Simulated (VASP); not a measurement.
# Li3Ca (I4/mmm) in VASP: a series of runs, part 2 of 2

VASP 6.6.1. The steps go on from the part before.

## 5. Single point, PBEsol

Contents of INCAR:

```
SYSTEM = Li3Ca
PREC     = Accurate       ! precision mode
ENCUT    = 750            ! plane-wave cutoff, eV
EDIFF    = 1E-6           ! SCF threshold, eV
ISMEAR   = 0              ! smearing method
SIGMA    = 0.1            ! smearing width, eV
LREAL    = .FALSE.        ! projectors in reciprocal space
LASPH    = .TRUE.         ! aspherical terms in the spheres
NELM     = 120            ! most SCF steps
ALGO     = Normal         ! electronic algorithm
ISIF     = 2              ! what is computed and relaxed
LWAVE    = .FALSE.        ! write WAVECAR
LCHARG   = .FALSE.        ! write CHGCAR
GGA      = PS             ! functional
NBANDS   = 18             ! bands
GGA_COMPAT= .FALSE.
```

Contents of KPOINTS:

```
Automatic mesh
0
G
  8 8 8
  0 0 0
```

Contents of POSCAR:

```
Li3Ca
1.0
   -2.3324450000      2.3324450000      4.8904950000
    2.3324450000     -2.3324450000      4.8904950000
    2.3324450000      2.3324450000     -4.8904950000
Li Ca
3 1
Direct
    0.7500000000      0.2500000000      0.5000000000
    0.2500000000      0.7500000000      0.5000000000
    0.5000000000      0.5000000000      0.0000000000
    0.0000000000      0.0000000000      0.0000000000
```

Potentials or basis: VASP PAW PBE potentials, release 64 (Li_sv, Ca_sv).

Started as:

```bash
$ cat potpaw_PBE.64/Li_sv/POTCAR potpaw_PBE.64/Ca_sv/POTCAR > POTCAR
$ mpirun -np 1 vasp_std > vasp.out
```

OUTCAR:

```text
SYSTEM = Li3Ca
   PREC = Accurate
   ENCUT = 750
   EDIFF = 1E-6
   ISMEAR = 0
   LREAL = .FALSE.
   LASPH = .TRUE.
   NELM = 120
   ISIF = 2
   GGA = PS

 ion  position               nearest neighbor table
   1  0.750  0.250  0.500-
   2  0.250  0.750  0.500-
   3  0.500  0.500  0.000-
   4  0.000  0.000  0.000-

  LATTYP: Found a body centered tetragonal cell.
 ALAT       =     4.6648900000
 C/A-ratio  =     2.0967246816

  Lattice vectors:

 A1 = (  -2.3324450000,   2.3324450000,   4.8904950000)
 A2 = (   2.3324450000,  -2.3324450000,   4.8904950000)
 A3 = (   2.3324450000,   2.3324450000,  -4.8904950000)

Analysis of symmetry for initial positions (statically):
=====================================================================
 Subroutine PRICEL returns:
 Original cell was already a primitive cell.

 Routine SETGRP: Setting up the symmetry group for a
 body centered tetragonal supercell.

 Subroutine GETGRP returns: Found 16 space group operations
[... 166 lines left out ...]
  free energy    TOTEN  =        -7.85960828 eV

  energy without entropy =       -7.84599957  energy(sigma->0) =       -7.85280392

 E-fermi :   0.9778     XC(G=0):  -7.2503

 val. band max:        0.9745025094   @ k =   0.5000   0.2500   0.1250
 cond. band min:       0.9799429486   @ k =   0.3750   0.0000   0.0000
 fundamental gap:      0.0054404392
 Fermi energy:         0.9777715357

 k-point     1 :       0.0000    0.0000    0.0000
  band No.  band energies     occupation
      1     -45.0010      2.00000
      2     -44.9957      2.00000
      3     -44.8738      2.00000
      4     -40.9006      2.00000
      5     -21.9789      2.00000
      6     -21.9593      2.00000
[... 481 lines left out ...]
      5     -21.9781      2.00000
      6     -21.9699      2.00000
[... 10 lines left out ...]
     17       5.1749      0.00000
     18       6.0588      0.00000

 [... further k-points ...]

------------------------ aborting loop because EDIFF is reached ----------------------------------------

  FORCE on cell =-STRESS in cart. coord.  units (eV):
  Direction    XX          YY          ZZ          XY          YZ          ZX
  --------------------------------------------------------------------------------------
  -------------------------------------------------------------------------------------
  Total       -0.3242989     -0.3242989     -0.3074500      0.0000000      0.0000000      0.0000000
  in kB       -4.8822546     -4.8822546     -4.6285982      0.0000000      0.0000000      0.0000000
  external PRESSURE =      -4.7977025 kB  Pullay stress =       0.0000000 kB

 VOLUME and BASIS-vectors are now :
 -----------------------------------------------------------------------------
  energy-cutoff  :      750.00
  volume of cell :      106.42
      direct lattice vectors                 reciprocal lattice vectors
    -2.332445000  2.332445000  4.890495000     0.000000000  0.214367327  0.102239139
     2.332445000 -2.332445000  4.890495000     0.214367327  0.000000000  0.102239139
     2.332445000  2.332445000 -4.890495000     0.214367327  0.214367327  0.000000000

 POSITION                                       TOTAL-FORCE (eV/Angst)
 -----------------------------------------------------------------------------------
      0.00000      2.33244      2.44525         0.000000     -0.000000     -0.000000
      2.33244      0.00000      2.44525        -0.000000      0.000000     -0.000000
      0.00000      0.00000      4.89049         0.000000     -0.000000      0.000000
      0.00000      0.00000      0.00000         0.000000     -0.000000      0.000000
 -----------------------------------------------------------------------------------
    total drift:                                0.000000      0.000000      0.000000

  FREE ENERGIE OF THE ION-ELECTRON SYSTEM (eV)
  ---------------------------------------------------
  free  energy   TOTEN  =        -7.8596082793 eV

  energy  without entropy=       -7.8459995686  energy(sigma->0) =       -7.85280392
```

stdout:

```text
POSCAR found type information on POSCAR LiCa
 POSCAR found :  2 types and       4 ions
 scaLAPACK will be used
 -----------------------------------------------------------------------------
|                                                                             |
|                                                                             |
|     You enforced a specific xc type in the INCAR file but a different       |
|     I HOPE YOU KNOW WHAT YOU ARE DOING!                                     |
|                                                                             |
 -----------------------------------------------------------------------------

 LDA part: xc-table for (Slater+PW92), standard interpolation
 POSCAR, INCAR and KPOINTS ok, starting setup
 FFT: planning ... GRIDC
 FFT: planning ... GRID_SOFT
 FFT: planning ... GRID
 WAVECAR not read
 entering main loop
```

Run time: 1.8 min. Hardware: 1 thread of Intel Xeon 6975P-C (Granite Rapids), shared host; peak memory 0.48 GiB.

Results:

| Quantity | Value |
| --- | --- |
| Free energy | -7.8596 eV |
| Pressure | -0.5 GPa |
| Band gap on the k mesh | zero (an odd number of electrons rules out a gap without spin polarisation) |

Levels at points of the mesh, in eV from the Fermi level:
```tsv
k point	band 8	band 9	band 10	band 11	band 12	band 13
(0.00, 0.00, 0.00)	-3.65	0.92	1.07	1.21	1.38	1.38
(0.50, 0.00, 0.00)	-2.04	-1.56	-0.09	1.12	1.42	1.96
(0.50, 0.50, 0.00)	-1.03	-0.49	0.07	0.10	0.54	1.03
(0.50, 0.50, 0.50)	-2.53	-1.98	0.97	1.60	1.60	2.02
```

Caveat: the PAW data sets were made with another functional, which shifts forces and pressure a little.

## 6. The runs side by side

| k mesh | gap on the mesh (eV) | pressure (GPa) |
| --- | --- | --- |
| 4 × 4 × 4 | none | -0.5 |
| 6 × 6 × 6 | none | -0.5 |
| 7 × 7 × 7 | none | -0.5 |
| 8 × 8 × 8 | none | -0.5 |

Alike in all rows: task single point; level PBEsol; potentials or basis VASP PAW PBE potentials, release 64 (Li_sv, Ca_sv); no spin polarisation; cell as given; cutoff (eV) 750; smearing gaussian 0.1 eV.

Caveats: some runs use coarse meshes; the PAW data sets were made with another functional, which shifts forces and pressure a little.

Absolute energies hang on the potentials; compare differences alone.

The gap in the log of VASP goes by the Fermi energy; the results here count the filled bands.